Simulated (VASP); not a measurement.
# TaO2 (P-42_1m) in VASP: a series of runs

Runs on TaO2. Level: PBEsol. Tasks: single point.

Program: VASP 6.6.1. These are calculated values, not measurements. Logs are shortened: lines on timing, memory, paths and dates and some standing lists are left out, and cuts for length are marked.

**1. The cell of the first run**

The structure is tetragonal, space group P-42_1m (No. 113). Conventional cell: a = 4.951 Å, b = 4.951 Å, c = 2.851 Å, α = 90.00°, β = 90.00°, γ = 90.00°. Ta (site symmetry 2mm) has 6 O at 2.02 to 2.09 Å within 2.7 Å. Within 2.7 Å of O (site symmetry m) lie 3 Ta at 2.02 to 2.09 Å.

**2. Single point, PBEsol (mode 4 (93.5 1/cm) frozen in, largest displacement +0.113 Å)**

File INCAR:

```
SYSTEM = TaO2
PREC     = Accurate       ! precision mode
ENCUT    = 520            ! plane-wave cutoff, eV
EDIFF    = 1E-6           ! SCF threshold, eV
ISMEAR   = 0              ! smearing method
SIGMA    = 0.15           ! smearing width, eV
LREAL    = .FALSE.        ! projectors in reciprocal space
LASPH    = .TRUE.         ! aspherical terms in the spheres
NELM     = 80             ! most SCF steps
ALGO     = Normal         ! electronic algorithm
ISIF     = 2              ! what is computed and relaxed
LWAVE    = .FALSE.        ! write WAVECAR
LCHARG   = .FALSE.        ! write CHGCAR
GGA      = PS             ! functional
NBANDS   = 32             ! bands
```

File KPOINTS:

```
regular mesh
0
G
  10 10 16
  0 0 0
```

File POSCAR:

```
TaO2
1.0
    4.9509447767      0.0000000000      0.0000000000
    0.0000000000      4.9509447767      0.0000000000
    0.0000000000      0.0000000000      2.8508241395
Ta O
2 4
Direct
    0.0000000000      0.0000000000      0.5394622728
    0.5000000000      0.5000000000     -0.0394622728
    0.7134360094      0.2865639906      0.4715771306
    0.2865639906      0.7134360094      0.4715771306
    0.2134360094      0.2134360094      0.0284228694
    0.7865639906      0.7865639906      0.0284228694
```

Potentials or basis: VASP PAW PBE potentials, release 64 (Ta_pv, O).

The run is started by

```sh
cat potpaw_PBE.64/Ta_pv/POTCAR potpaw_PBE.64/O/POTCAR > POTCAR
mpirun -np 1 vasp_std > vasp.out
```

OUTCAR:

```text
SYSTEM = TaO2
   PREC = Accurate
   ENCUT = 520
   EDIFF = 1E-6
   ISMEAR = 0
   LREAL = .FALSE.
   LASPH = .TRUE.
   NELM = 80
   ISIF = 2
   GGA = PS

 ion  position               nearest neighbor table
   1  0.000  0.000  0.539-   3 2.02   4 2.02   5 2.04   6 2.04   5 2.09   6 2.09
   2  0.500  0.500  0.961-   5 2.02   6 2.02   3 2.04   4 2.04   3 2.09   4 2.09
   3  0.713  0.287  0.472-   1 2.02   2 2.04   2 2.09
   4  0.287  0.713  0.472-   1 2.02   2 2.04   2 2.09
   5  0.213  0.213  0.028-   2 2.02   1 2.04   1 2.09
   6  0.787  0.787  0.028-   2 2.02   1 2.04   1 2.09

  LATTYP: Found a simple tetragonal cell.
 ALAT       =     4.9509447767
 C/A-ratio  =     0.5758141664

  Lattice vectors:

 A1 = (   4.9509447767,   0.0000000000,   0.0000000000)
 A2 = (   0.0000000000,   4.9509447767,   0.0000000000)
 A3 = (   0.0000000000,   0.0000000000,   2.8508241395)

Analysis of symmetry for initial positions (statically):
=====================================================================
 Subroutine PRICEL returns:
 Original cell was already a primitive cell.

 Routine SETGRP: Setting up the symmetry group for a
 simple tetragonal supercell.

 Subroutine GETGRP returns: Found  8 space group operations
 (whereof  4 operations were pure point group operations)
 out of a pool of 16 trial point group operations.

The static configuration has the point symmetry C_2v.
 The point group associated with its full space group is D_2d.

Analysis of symmetry for dynamics (positions and initial velocities):
=====================================================================
 Subroutine PRICEL returns:
 Original cell was already a primitive cell.

 Routine SETGRP: Setting up the symmetry group for a
 simple tetragonal supercell.

 Subroutine GETGRP returns: Found  8 space group operations
 (whereof  4 operations were pure point group operations)
 out of a pool of 16 trial point group operations.

The dynamic configuration has the point symmetry C_2v.
 The point group associated with its full space group is D_2d.

 Subroutine INISYM returns: Found  8 space group operations
 (whereof  4 operations are pure point group operations),
 and found     1 'primitive' translations

----------------------------------------------------------------------------------------

                                     Primitive cell

  volume of cell :      69.8790

  direct lattice vectors                    reciprocal lattice vectors
     4.950944777  0.000000000  0.000000000     0.201981651  0.000000000  0.000000000
     0.000000000  4.950944777  0.000000000     0.000000000  0.201981651  0.000000000
     0.000000000  0.000000000  2.850824139     0.000000000  0.000000000  0.350775759

  length of vectors
     4.950944777  4.950944777  2.850824139     0.201981651  0.201981651  0.350775759

  position of ions in fractional coordinates (direct lattice)
     0.000000000  0.000000000  0.539462273
     0.500000000  0.500000000  0.960537727
     0.713436009  0.286563991  0.471577131
     0.286563991  0.713436009  0.471577131
     0.213436009  0.213436009  0.028422869
     0.786563991  0.786563991  0.028422869

  ion indices of the primitive-cell ions
   primitive index   ion index
                 1           1
                 2           2
                 3           3
                 4           4
                 5           5
                 6           6

----------------------------------------------------------------------------------------

 KPOINTS: regular mesh

Automatic generation of k-mesh.
 Grid dimensions read from file:
 generate k-points for:   10   10   16

 Generating k-lattice:

  Cartesian coordinates                     Fractional coordinates (reciprocal lattice)
     0.020198165  0.000000000  0.000000000     0.100000000  0.000000000  0.000000000
     0.000000000  0.020198165  0.000000000     0.000000000  0.100000000  0.000000000
     0.000000000  0.000000000  0.021923485     0.000000000  0.000000000  0.062500000

  Length of vectors
     0.020198165  0.020198165  0.021923485

  Shift w.r.t. Gamma in fractional coordinates (k-lattice)
     0.000000000  0.000000000  0.000000000

 Subroutine IBZKPT returns following result:
 ===========================================

 Found    189 irreducible k-points:

 Following reciprocal coordinates:
            Coordinates               Weight
  0.000000  0.000000  0.000000      1.000000
  0.100000  0.000000  0.000000      4.000000
  0.200000  0.000000  0.000000      4.000000
  0.300000  0.000000  0.000000      4.000000
  0.400000  0.000000  0.000000      4.000000
  0.500000  0.000000  0.000000      2.000000
[... 16 lines left out ...]
  0.100000  0.000000  0.062500      8.000000
  0.200000  0.000000  0.062500      8.000000
 [... further k-points ...]
   k-points           NKPTS =    189   k-points in BZ     NKDIM =    189   number of bands    NBANDS=     32
   number of dos      NEDOS =    301   number of ions     NIONS =      6
   total plane-waves  NPLWV =  38400
   dimension x,y,z NGX =    40 NGY =   40 NGZ =   24
   dimension x,y,z NGXF=    80 NGYF=   80 NGZF=   48
   ions per type =               2   4
   NGX,Y,Z   is equivalent  to a cutoff of  13.43, 13.43, 14.00 a.u.
   NGXF,Y,Z  is equivalent  to a cutoff of  26.86, 26.86, 27.99 a.u.
 SYSTEM =  TaO2
   PREC   = accura    normal or accurate (medium, high low for compatibility)
   ISTART =      0    job   : 0-new  1-cont  2-samecut
   ICHARG =      2    charge: 1-file 2-atom 10-const
   ISPIN  =      1    spin polarized calculation?
   LNONCOLLINEAR =      F non collinear calculations
   LSORBIT =      F    spin-orbit coupling
   LASPH  =      T    aspherical Exc in radial PAW
   ENCUT  =  520.0 eV  38.22 Ry    6.18 a.u.   9.21  9.21  5.30*2*pi/ulx,y,z
   NELM   =     80;   NELMIN=  2; NELMDL= -5     # of ELM steps
   EDIFF  = 0.1E-05   stopping-criterion for ELM
   LREAL  =      F    real-space projection
   EDIFFG = 0.1E-04   stopping-criterion for IOM
   NSW    =      0    number of steps for IOM
   IBRION =     -1    ionic relax: 0-MD 1-quasi-New 2-CG
   NFREE  =      0    steps in history (QN), initial steepest desc. (CG)
   ISIF   =      2    stress and relaxation
   ISYM   =      2    0-nonsym 1-usesym 2-fastsym
   POTIM  = 0.5000    time-step for ionic-motion
   TEBEG  =    0.0;   TEEND  =   0.0 temperature during run
   PSTRESS=    0.0 pullay stress
   NELECT =      46.0000    total number of electrons
   NUPDOWN=      -1.0000    fix difference up-down
   EMIN   =  10.00;   EMAX   =-10.00  energy-range for DOS
   EFERMI =   0.00;   METHOD = LEGACY
   ISMEAR =     0;   SIGMA  =   0.15  broadening in eV -4-tet -1-fermi 0-gaus
   EFERMI_NEDOS =   21; number of points for ismear=-14 and -15
   IALGO  =     38    algorithm
   IMIX   =      4    mixing-type and parameters
     AMIX     =   0.40;   BMIX     =  1.00
     AMIX_MAG =   1.60;   BMIX_MAG =  1.00
  volume/ion in A,a.u.               =      11.65        78.59
  Fermi-wavevector in a.u.,A,eV,Ry     =   1.424116  2.691188 27.594047  2.028105
  Thomas-Fermi vector in A             =   2.544641
   LORBIT       =      0    0 simple, 1 ext, 2 COOP (PROOUT), +10 PAW based schemes
   GGA     = PS    functional components
   LHFCALC =     F    Hartree Fock is set to
   AEXX    =    0.0000 exact exchange contribution
   IVDW    =     0    specifies the selected vdW correction
   LEPSILON=     F    determine dielectric tensor
   LRPA    =     F    only Hartree local field effects (RPA)
 non-spin polarized calculation
 Gauss-broadening in eV      SIGMA  =   0.15
  energy-cutoff  :      520.00
  volume of cell :       69.88
 maximum number of plane-waves:      1914
 NGX is ok and might be reduce to    40
   NGX = 19   NGY = 19   NGZ = 11

 number of electron      45.9999984 magnetization

 Free energy of the ion-electron system (eV)
  ---------------------------------------------------
  ext. energy  EPLUGINS =         0.00000000
  ---------------------------------------------------
  free energy    TOTEN  =       -61.68913500 eV

  energy without entropy =      -61.66305505  energy(sigma->0) =      -61.67609502

 E-fermi :   5.6454     XC(G=0): -11.7303

 val. band max:        5.6407425165   @ k =   0.1000   0.1000   0.1875
 cond. band min:       5.6469012645   @ k =   0.4000   0.2000   0.5000
 fundamental gap:      0.0061587479
 Fermi energy:         5.6454033001

 k-point     1 :       0.0000    0.0000    0.0000
  band No.  band energies     occupation
      1     -30.8442      2.00000
      2     -30.8442      2.00000
      3     -30.5362      2.00000
      4     -30.5362      2.00000
      5     -30.1556      2.00000
      6     -30.1297      2.00000
[... 24 lines left out ...]
     31      11.7955      0.00000
     32      11.7955      0.00000

 k-point     2 :       0.1000    0.0000    0.0000
  band No.  band energies     occupation
      1     -30.8416      2.00000
      2     -30.8414      2.00000
      3     -30.5394      2.00000
      4     -30.5392      2.00000
      5     -30.1550      2.00000
      6     -30.1303      2.00000
[... 24 lines left out ...]
     31      11.7497      0.00000
     32      11.7580      0.00000

 k-point     3 :       0.2000    0.0000    0.0000
  band No.  band energies     occupation
      1     -30.8345      2.00000
      2     -30.8340      2.00000
      3     -30.5481      2.00000
      4     -30.5475      2.00000
      5     -30.1531      2.00000
      6     -30.1321      2.00000
[... 24 lines left out ...]
     31      11.6105      0.00000
     32      11.6444      0.00000

 k-point     4 :       0.3000    0.0000    0.0000
  band No.  band energies     occupation
      1     -30.8250      2.00000
      2     -30.8242      2.00000
      3     -30.5593      2.00000
      4     -30.5585      2.00000
      5     -30.1502      2.00000
      6     -30.1349      2.00000
[... 654 lines left out ...]
     31      11.7775      0.00000
     32      11.7775      0.00000

 k-point    23 :       0.1000    0.0000    0.0625
  band No.  band energies     occupation
      1     -30.8367      2.00000
      2     -30.8365      2.00000
      3     -30.5331      2.00000
      4     -30.5329      2.00000
      5     -30.1947      2.00000
      6     -30.1707      2.00000
[... 24 lines left out ...]
     31      11.7126      0.00000
     32      11.7385      0.00000

 k-point    24 :       0.2000    0.0000    0.0625
  band No.  band energies     occupation
      1     -30.8300      2.00000
      2     -30.8294      2.00000
      3     -30.5415      2.00000
      4     -30.5409      2.00000
      5     -30.1928      2.00000
      6     -30.1723      2.00000
[... 24 lines left out ...]
     31      11.5247      0.00000
     32      11.6203      0.00000

 [... further k-points ...]
[... 5 lines left out ...]
  --------------------------------------------------------------------------------------
  -------------------------------------------------------------------------------------
  Total       -0.3677144     -0.3677144      0.5599944      0.0000000      0.0000000      0.0000000
  in kB       -8.4309142     -8.4309142     12.8394860      0.0000000      0.0000000      0.0000000
  external PRESSURE =      -1.3407808 kB  Pullay stress =       0.0000000 kB

 VOLUME and BASIS-vectors are now :
 -----------------------------------------------------------------------------
  energy-cutoff  :      520.00
  volume of cell :       69.88
      direct lattice vectors                 reciprocal lattice vectors
     4.950944777  0.000000000  0.000000000     0.201981651  0.000000000  0.000000000
     0.000000000  4.950944777  0.000000000     0.000000000  0.201981651  0.000000000
     0.000000000  0.000000000  2.850824139     0.000000000  0.000000000  0.350775759

 POSITION                                       TOTAL-FORCE (eV/Angst)
 -----------------------------------------------------------------------------------
      0.00000      0.00000      1.53791        -0.000000      0.000000     -0.680176
      2.47547      2.47547      2.73832        -0.000000      0.000000      0.680176
      3.53218      1.41876      1.34438         0.112855     -0.112855      0.055182
      1.41876      3.53218      1.34438        -0.112855      0.112855      0.055182
      1.05671      1.05671      0.08103         0.112855      0.112855     -0.055182
      3.89423      3.89423      0.08103        -0.112855     -0.112855     -0.055182
 -----------------------------------------------------------------------------------
    total drift:                               -0.000000     -0.000000      0.000000

  FREE ENERGIE OF THE ION-ELECTRON SYSTEM (eV)
  ---------------------------------------------------
  free  energy   TOTEN  =       -61.6891349993 eV

  energy  without entropy=      -61.6630550500  energy(sigma->0) =      -61.67609502
```

Run time: 11 min. Hardware: 1 thread of AMD EPYC 7R13, shared host; peak memory 0.4 GiB.

Results:

```yaml
Free_energy: -61.6891 eV
Pressure: -0.1 GPa
Largest_force: 0.680 eV/Å
Band_gap_on_the_k_mesh: zero (band 23 reaches 6.78 eV, above the bottom of band 24 at 4.05 eV)
```

Forces on the atoms (eV/Å):
```
Ta   0.000  0.000 -0.680
Ta   0.000  0.000  0.680
O    0.113 -0.113  0.055
O   -0.113  0.113  0.055
O    0.113  0.113 -0.055
O   -0.113 -0.113 -0.055
```

Stress tensor (GPa, compression positive):
```
-0.84  0.00  0.00
 0.00 -0.84  0.00
 0.00  0.00  1.28
```

Caveat: the cell differs from its parent crystal (mode 4 (93.5 1/cm) frozen in, largest displacement +0.113 Å); the PAW data sets were made with another functional, which shifts forces and pressure a little; spin-orbit coupling is left out, which moves the levels of the heavy elements.

**3. Single point, PBEsol (mode 4 (93.5 1/cm) frozen in, largest displacement +0.075 Å)**

File INCAR:

```
SYSTEM = TaO2
ALGO     = Normal         ! electronic algorithm
EDIFF    = 1E-6           ! SCF threshold, eV
ENCUT    = 520            ! plane-wave cutoff, eV
GGA      = PS             ! functional
ISIF     = 2              ! what is computed and relaxed
ISMEAR   = 0              ! smearing method
LASPH    = .TRUE.         ! aspherical terms in the spheres
LCHARG   = .FALSE.        ! write CHGCAR
LREAL    = .FALSE.        ! projectors in reciprocal space
LWAVE    = .FALSE.        ! write WAVECAR
NBANDS   = 32             ! bands
NELM     = 100            ! most SCF steps
PREC     = Accurate       ! precision mode
SIGMA    = 0.15           ! smearing width, eV
```

File KPOINTS:

```
k-points
0
G
  10 10 16
  0 0 0
```

File POSCAR:

```
TaO2
1.0
    4.9509447767      0.0000000000      0.0000000000
    0.0000000000      4.9509447767      0.0000000000
    0.0000000000      0.0000000000      2.8508241395
Ta O
2 4
Direct
    0.0000000000      0.0000000000      0.5263081819
    0.5000000000      0.5000000000     -0.0263081819
    0.7134360094      0.2865639906      0.4810514204
    0.2865639906      0.7134360094      0.4810514204
    0.2134360094      0.2134360094      0.0189485796
    0.7865639906      0.7865639906      0.0189485796
```

Potentials or basis: VASP PAW PBE potentials, release 64 (Ta_pv, O).

The run is started by

```sh
cat potpaw_PBE.64/Ta_pv/POTCAR potpaw_PBE.64/O/POTCAR > POTCAR
mpirun -np 1 vasp_std > vasp.out
```

Wall time 2 min (1 thread of Intel Xeon 6975P-C (Granite Rapids), shared host); peak memory 0.44 GiB.

The run converged. Its results:

* Free energy: -61.7358 eV
* Pressure: 0.4 GPa
* Largest force: 0.450 eV/Å
* Band gap on the k mesh: zero (band 23 reaches 6.77 eV, above the bottom of band 24 at 4.02 eV)

Forces in eV/Å, atoms in the order of the input:
```
Ta   0.000  0.000 -0.450
Ta   0.000  0.000  0.450
O    0.049 -0.049  0.027
O   -0.049  0.049  0.027
O    0.049  0.049 -0.027
O   -0.049 -0.049 -0.027
```

Stress tensor (GPa, compression positive):
```
-0.03  0.00  0.00
 0.00 -0.03  0.00
 0.00  0.00  1.14
```

Levels at points of the mesh, in eV from the Fermi level:
| k point | band 19 | band 20 | band 21 | band 22 | band 23 | band 24 | band 25 | band 26 | band 27 | band 28 |
| --- | --- | --- | --- | --- | --- | --- | --- | --- | --- | --- |
| (0.00, 0.00, 0.00) | -4.03 | -4.03 | -3.78 | -3.24 | -1.73 | -1.38 | 0.44 | 1.73 | 1.73 | 2.86 |
| (0.50, 0.00, 0.00) | -4.46 | -4.46 | -3.97 | -3.97 | -0.81 | -0.81 | 2.24 | 2.24 | 2.56 | 2.56 |
| (0.50, 0.50, 0.00) | -4.79 | -4.79 | -4.09 | -4.09 | -1.60 | -1.60 | 1.79 | 1.79 | 2.68 | 2.68 |
| (0.00, 0.00, 0.50) | -5.62 | -5.43 | -4.48 | -4.48 | 1.14 | 1.14 | 1.53 | 1.54 | 4.15 | 4.40 |
| (0.50, 0.00, 0.50) | -5.00 | -5.00 | -4.34 | -4.34 | -0.54 | -0.54 | 2.17 | 2.17 | 4.28 | 4.28 |
| (0.50, 0.50, 0.50) | -4.70 | -4.70 | -3.92 | -3.92 | 0.69 | 0.69 | 1.03 | 1.03 | 4.27 | 4.27 |

Caveat: the cell differs from its parent crystal (mode 4 (93.5 1/cm) frozen in, largest displacement +0.075 Å); the PAW data sets were made with another functional, which shifts forces and pressure a little; spin-orbit coupling is left out, which moves the levels of the heavy elements.

[end of part 1 of 2]
